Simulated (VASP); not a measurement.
# MnS (Fm-3m) in VASP: single point with LDA+U

Aim: the single point of MnS with LDA+U.

Everything below comes from runs of VASP 6.6.1. Logs are shortened: lines on timing, memory, paths and dates and some standing lists are left out, and cuts for length are marked.

## Step 1: The cell of the first run

Symmetry: Fm-3m, No. 225, cubic system. The conventional cell has a = 5.209 Å, b = 5.209 Å, c = 5.209 Å, α = 90.00°, β = 90.00°, γ = 90.00°. Mn (site symmetry m-3m) has 6 S at 2.60 Å within 3.4 Å. S (site symmetry m-3m) has 6 Mn at 2.60 Å within 3.4 Å.

## Step 2: Single point, LDA+U, collinear spin, antiferromagnetic start

Input file INCAR:

```
  ALGO = Normal
  EDIFF = 1E-6
  ENCUT = 520
  ISIF = 2
  ISMEAR = -1
  ISPIN = 2
  LASPH = True
  LCHARG = False
  LDAU = True
  LDAUJ = 0 0
  LDAUL = 2 -1
  LDAUPRINT = 1
  LDAUTYPE = 2
  LDAUU = 4 0
  LMAXMIX = 4
  LORBIT = 11
  LREAL = False
  LWAVE = False
  MAGMOM = 4.5 -4.5 0 0
  NBANDS = 31
  NELM = 150
  PREC = Accurate
  SIGMA = 0.05
```

Input file KPOINTS:

```
k-points
0
Gamma
  6 6 6
```

Input file POSCAR:

```
MnS
1.0
    0.0000000000      2.6045000000      2.6045000000
    5.2090000000      0.0000000000      5.2090000000
    5.2090000000      2.6045000000      2.6045000000
Mn S
2 2
Direct
    0.0000000000      0.0000000000      0.0000000000
    0.0000000000      0.5000000000      0.0000000000
    0.5000000000      0.0000000000      0.5000000000
    0.5000000000      0.5000000000      0.5000000000
```

Potentials or basis: VASP PAW LDA potentials, release 64 (Mn_pv, S).

Started as:

```bash
cat potpaw_LDA.64/Mn_pv/POTCAR potpaw_LDA.64/S/POTCAR > POTCAR
mpirun -np 1 vasp_std > vasp.out
```

OUTCAR:

```text
EDIFF = 1E-6
   ENCUT = 520
   ISIF = 2
   ISMEAR = -1
   ISPIN = 2
   LASPH = True
   LORBIT = 11
   LREAL = False
   NELM = 150
   PREC = Accurate

 ion  position               nearest neighbor table
   1  0.000  0.000  0.000-   3 2.60   4 2.60   4 2.60   3 2.60   4 2.60   4 2.60
   2  0.000  0.500  0.000-   3 2.60   4 2.60   3 2.60   4 2.60   3 2.60   3 2.60
   3  0.500  0.000  0.500-   1 2.60   2 2.60   2 2.60   1 2.60   2 2.60   2 2.60
   4  0.500  0.500  0.500-   1 2.60   2 2.60   1 2.60   2 2.60   1 2.60   1 2.60

  LATTYP: Found a simple tetragonal cell.
 ALAT       =     3.6833192232
 C/A-ratio  =     1.4142135624

  Lattice vectors:

 A1 = (   0.0000000000,  -2.6045000000,   2.6045000000)
 A2 = (   0.0000000000,  -2.6045000000,  -2.6045000000)
 A3 = (   5.2090000000,   0.0000000000,   0.0000000000)

Analysis of symmetry for initial positions (statically):
=====================================================================
 Subroutine PRICEL returns following result:

  LATTYP: Found a face centered cubic cell.
 ALAT       =     5.2090000000
[... 12 lines left out ...]
 Subroutine GETGRP returns: Found 16 space group operations
 (whereof 16 operations were pure point group operations)
 out of a pool of 16 trial point group operations.

The static configuration has the point symmetry D_4h.

Analysis of symmetry for dynamics (positions and initial velocities):
=====================================================================
 Subroutine PRICEL returns following result:

  LATTYP: Found a face centered cubic cell.
 ALAT       =     5.2090000000
[... 12 lines left out ...]
 Subroutine GETGRP returns: Found 16 space group operations
 (whereof 16 operations were pure point group operations)
 out of a pool of 16 trial point group operations.

The dynamic configuration has the point symmetry D_4h.

Analysis of structural, dynamic, and magnetic symmetry:
=====================================================================
 Subroutine PRICEL returns following result:

  LATTYP: Found a face centered cubic cell.
 ALAT       =     5.2090000000
[... 12 lines left out ...]
 Subroutine GETGRP returns: Found 16 space group operations
 (whereof 16 operations were pure point group operations)
 out of a pool of 16 trial point group operations.

The overall configuration has the point symmetry D_4h.

 Subroutine INISYM returns: Found 16 space group operations
 (whereof 16 operations are pure point group operations),
 and found     2 'primitive' translations

----------------------------------------------------------------------------------------

                                     Primitive cell

  volume of cell :      35.3348

  direct lattice vectors                    reciprocal lattice vectors
     2.604500000 -2.604500000  0.000000000     0.191975427 -0.191975427  0.191975427
     0.000000000 -2.604500000 -2.604500000    -0.191975427 -0.191975427 -0.191975427
     2.604500000  0.000000000 -2.604500000     0.191975427  0.191975427 -0.191975427

  length of vectors
     3.683319223  3.683319223  3.683319223     0.332511194  0.332511194  0.332511194

  position of ions in fractional coordinates (direct lattice)
     0.000000000  0.000000000  0.000000000
[... 137 lines left out ...]
 -0.0000  0.0000  0.0868 -0.0000  0.0015
  0.0000 -0.0000 -0.0000  0.0199  0.0000
 -0.0000  0.0000  0.0015  0.0000  0.0850

 occupancies and eigenvectors

  o =  0.0180  v =  0.0000  0.0000  0.0000  0.0000  0.0000 -0.0000  1.0000  0.0000 -0.0000 -0.0000      0.0000  0.0000  0.0000  0.0000  0.0000  0.0000  0.0000  0.0000  0.0000  0.0000
  o =  0.0199  v =  0.0000  0.0000  0.0000  0.0000  0.0000  1.0000  0.0000  0.0000 -0.0088  0.0000      0.0000  0.0000  0.0000  0.0000  0.0000  0.0000  0.0000  0.0000  0.0000  0.0000
  o =  0.0199  v =  0.0000  0.0000  0.0000  0.0000  0.0000 -0.0088 -0.0000 -0.0000 -1.0000  0.0000      0.0000  0.0000  0.0000  0.0000  0.0000  0.0000  0.0000  0.0000  0.0000  0.0000
  o =  0.0842  v =  0.0000  0.0000  0.0000  0.0000  0.0000 -0.0000  0.0000  0.5000 -0.0000 -0.8660      0.0000  0.0000  0.0000  0.0000  0.0000  0.0000  0.0000  0.0000  0.0000  0.0000
  o =  0.0877  v =  0.0000  0.0000  0.0000  0.0000  0.0000  0.0000  0.0000 -0.8660  0.0000 -0.5000      0.0000  0.0000  0.0000  0.0000  0.0000  0.0000  0.0000  0.0000  0.0000  0.0000
  o =  0.9290  v =  0.0000  0.0000 -0.0000 -1.0000  0.0000  0.0000  0.0000  0.0000  0.0000  0.0000      0.0000  0.0000  0.0000  0.0000  0.0000  0.0000  0.0000  0.0000  0.0000  0.0000
  o =  0.9290  v =  1.0000  0.0000  0.0000  0.0000  0.0000  0.0000  0.0000  0.0000  0.0000  0.0000      0.0000  0.0000  0.0000  0.0000  0.0000  0.0000  0.0000  0.0000  0.0000  0.0000
  o =  0.9312  v =  0.0000 -1.0000 -0.0000 -0.0000 -0.0000  0.0000  0.0000  0.0000  0.0000  0.0000      0.0000  0.0000  0.0000  0.0000  0.0000  0.0000  0.0000  0.0000  0.0000  0.0000
  o =  0.9524  v =  0.0000  0.0000  0.5000 -0.0000 -0.8660  0.0000  0.0000  0.0000  0.0000  0.0000      0.0000  0.0000  0.0000  0.0000  0.0000  0.0000  0.0000  0.0000  0.0000  0.0000
  o =  0.9526  v =  0.0000  0.0000 -0.8660 -0.0000 -0.5000  0.0000  0.0000  0.0000  0.0000  0.0000      0.0000  0.0000  0.0000  0.0000  0.0000  0.0000  0.0000  0.0000  0.0000  0.0000

atom =   2  type =  1  l = 2

 onsite density matrix

spin component  1

  0.0199 -0.0000 -0.0000  0.0000 -0.0000
 -0.0000  0.0180  0.0000 -0.0000  0.0000
 -0.0000  0.0000  0.0868  0.0000  0.0015
  0.0000 -0.0000  0.0000  0.0199  0.0000
 -0.0000  0.0000  0.0015  0.0000  0.0850

spin component  2

  0.9290  0.0000  0.0000  0.0000  0.0000
  0.0000  0.9312 -0.0000 -0.0000 -0.0000
  0.0000 -0.0000  0.9525  0.0000  0.0001
  0.0000 -0.0000  0.0000  0.9290  0.0000
  0.0000 -0.0000  0.0001  0.0000  0.9525

 occupancies and eigenvectors

  o =  0.0180  v =  0.0000  1.0000 -0.0000  0.0000 -0.0000  0.0000  0.0000  0.0000  0.0000  0.0000      0.0000  0.0000  0.0000  0.0000  0.0000  0.0000  0.0000  0.0000  0.0000  0.0000
  o =  0.0199  v = -0.1753 -0.0000 -0.0000  0.9845  0.0000  0.0000  0.0000  0.0000  0.0000  0.0000      0.0000  0.0000  0.0000  0.0000  0.0000  0.0000  0.0000  0.0000  0.0000  0.0000
  o =  0.0199  v =  0.9845 -0.0000 -0.0000  0.1753  0.0000  0.0000  0.0000  0.0000  0.0000  0.0000      0.0000  0.0000  0.0000  0.0000  0.0000  0.0000  0.0000  0.0000  0.0000  0.0000
  o =  0.0842  v =  0.0000 -0.0000 -0.5000  0.0000  0.8660  0.0000  0.0000  0.0000  0.0000  0.0000      0.0000  0.0000  0.0000  0.0000  0.0000  0.0000  0.0000  0.0000  0.0000  0.0000
  o =  0.0877  v =  0.0000 -0.0000 -0.8660  0.0000 -0.5000  0.0000  0.0000  0.0000  0.0000  0.0000      0.0000  0.0000  0.0000  0.0000  0.0000  0.0000  0.0000  0.0000  0.0000  0.0000
  o =  0.9290  v =  0.0000  0.0000  0.0000  0.0000  0.0000  1.0000  0.0000  0.0000  0.0000  0.0000      0.0000  0.0000  0.0000  0.0000  0.0000  0.0000  0.0000  0.0000  0.0000  0.0000
  o =  0.9290  v =  0.0000  0.0000  0.0000  0.0000  0.0000  0.0000  0.0000 -0.0000 -1.0000  0.0000      0.0000  0.0000  0.0000  0.0000  0.0000  0.0000  0.0000  0.0000  0.0000  0.0000
  o =  0.9312  v =  0.0000  0.0000  0.0000  0.0000  0.0000  0.0000 -1.0000  0.0000 -0.0000 -0.0000      0.0000  0.0000  0.0000  0.0000  0.0000  0.0000  0.0000  0.0000  0.0000  0.0000
  o =  0.9524  v =  0.0000  0.0000  0.0000  0.0000  0.0000  0.0000  0.0000  0.5000 -0.0000 -0.8660      0.0000  0.0000  0.0000  0.0000  0.0000  0.0000  0.0000  0.0000  0.0000  0.0000
  o =  0.9526  v =  0.0000  0.0000  0.0000  0.0000  0.0000  0.0000 -0.0000 -0.8660  0.0000 -0.5000      0.0000  0.0000  0.0000  0.0000  0.0000  0.0000  0.0000  0.0000  0.0000  0.0000

 number of electron      37.9999991 magnetization      -0.0000000

 Free energy of the ion-electron system (eV)
  ---------------------------------------------------
  ext. energy  EPLUGINS =         0.00000000
  ---------------------------------------------------
  free energy    TOTEN  =       -27.45420703 eV

  energy without entropy =      -27.45419859  energy(sigma->0) =      -27.45420281

 E-fermi :   6.6774     XC(G=0): -10.9481

 val. band max:        6.2568643851   @ k =   0.5000   0.0000   0.0000
 cond. band min:       7.1133345952   @ k =   0.0000   0.0000   0.0000
 fundamental gap:      0.8564702102
 Fermi energy:         6.6774492274

 spin component 1

 k-point     1 :       0.0000    0.0000    0.0000
  band No.  band energies     occupation
      1     -43.9286      1.00000
      2     -43.9209      1.00000
      3     -43.9209      1.00000
      4     -39.4873      1.00000
      5     -39.4779      1.00000
      6     -39.4779      1.00000
[... 1625 lines left out ...]
     30      13.6880      0.00000
     31      14.6018      0.00000

 [... further k-points ...]

------------------------ aborting loop because EDIFF is reached ----------------------------------------

  FORCE on cell =-STRESS in cart. coord.  units (eV):
  Direction    XX          YY          ZZ          XY          YZ          ZX
  --------------------------------------------------------------------------------------
  -------------------------------------------------------------------------------------
  Total       -1.5304295     -1.5667871     -1.5667871     -0.0000000     -0.0000000      0.0000000
  in kB      -34.6969129    -35.5211898    -35.5211898     -0.0000000     -0.0000000      0.0000000
  external PRESSURE =     -35.2464309 kB  Pullay stress =       0.0000000 kB

 VOLUME and BASIS-vectors are now :
 -----------------------------------------------------------------------------
  energy-cutoff  :      520.00
  volume of cell :       70.67
      direct lattice vectors                 reciprocal lattice vectors
     0.000000000  2.604500000  2.604500000    -0.191975427  0.191975427  0.191975427
     5.209000000  0.000000000  5.209000000     0.000000000 -0.191975427  0.191975427
     5.209000000  2.604500000  2.604500000     0.191975427  0.191975427 -0.191975427

 POSITION                                       TOTAL-FORCE (eV/Angst)
 -----------------------------------------------------------------------------------
      0.00000      0.00000      0.00000         0.000000      0.000000      0.000000
      2.60450      0.00000      2.60450         0.000000     -0.000000     -0.000000
      2.60450      2.60450      2.60450         0.000000     -0.000000     -0.000000
      5.20900      2.60450      5.20900        -0.000000      0.000000      0.000000
 -----------------------------------------------------------------------------------
    total drift:                                0.000000      0.000000      0.000000

  FREE ENERGIE OF THE ION-ELECTRON SYSTEM (eV)
  ---------------------------------------------------
  free  energy   TOTEN  =       -27.4542070343 eV

  energy  without entropy=      -27.4541985912  energy(sigma->0) =      -27.45420281

 total charge

# of ion       s       p       d       tot
------------------------------------------
    1        0.229   6.175   4.906  11.310
    2        0.229   6.175   4.906  11.310
    3        1.320   2.436   0.000   3.756
    4        1.320   2.436   0.000   3.756
--------------------------------------------------
tot          3.098  17.222   9.811  30.132

 magnetization (x)

# of ion       s       p       d       tot
------------------------------------------
    1        0.033   0.030   4.455   4.518
    2       -0.033  -0.030  -4.455  -4.518
    3       -0.006  -0.028   0.000  -0.034
    4        0.006   0.028   0.000   0.034
--------------------------------------------------
tot          0.000   0.000   0.000   0.000
```

It took 5 min on 1 thread of Intel Xeon Platinum 8259CL at 2.50GHz (Skylake/Cascade Lake), shared host; peak memory 0.29 GiB.

Results:

| Item | Value |
| --- | --- |
| Free energy | -27.4542 eV |
| Pressure | -3.5 GPa |
| Band gap on the k mesh | 0.86 eV |
| Net moment | 0.00 μB per cell |
| Site moments | Mn +4.52, -4.52; S -0.03, +0.03 μB |
| Valence electrons inside the program's atomic spheres | Mn 11.31; S 3.76 |

Eigenvalues of the final occupation matrices:
```
    site  spin  trace               eigenvalues
site 1 d     1   4.69  0.93 0.93 0.93 0.95 0.95
site 1 d     2   0.23  0.02 0.02 0.02 0.08 0.09
site 2 d     1   0.23  0.02 0.02 0.02 0.08 0.09
site 2 d     2   4.69  0.93 0.93 0.93 0.95 0.95
```

Caveat: the cell stands under tension; the antiferromagnetic order is the one typed at the start, and another may lie lower. A k mesh can miss the band edges.
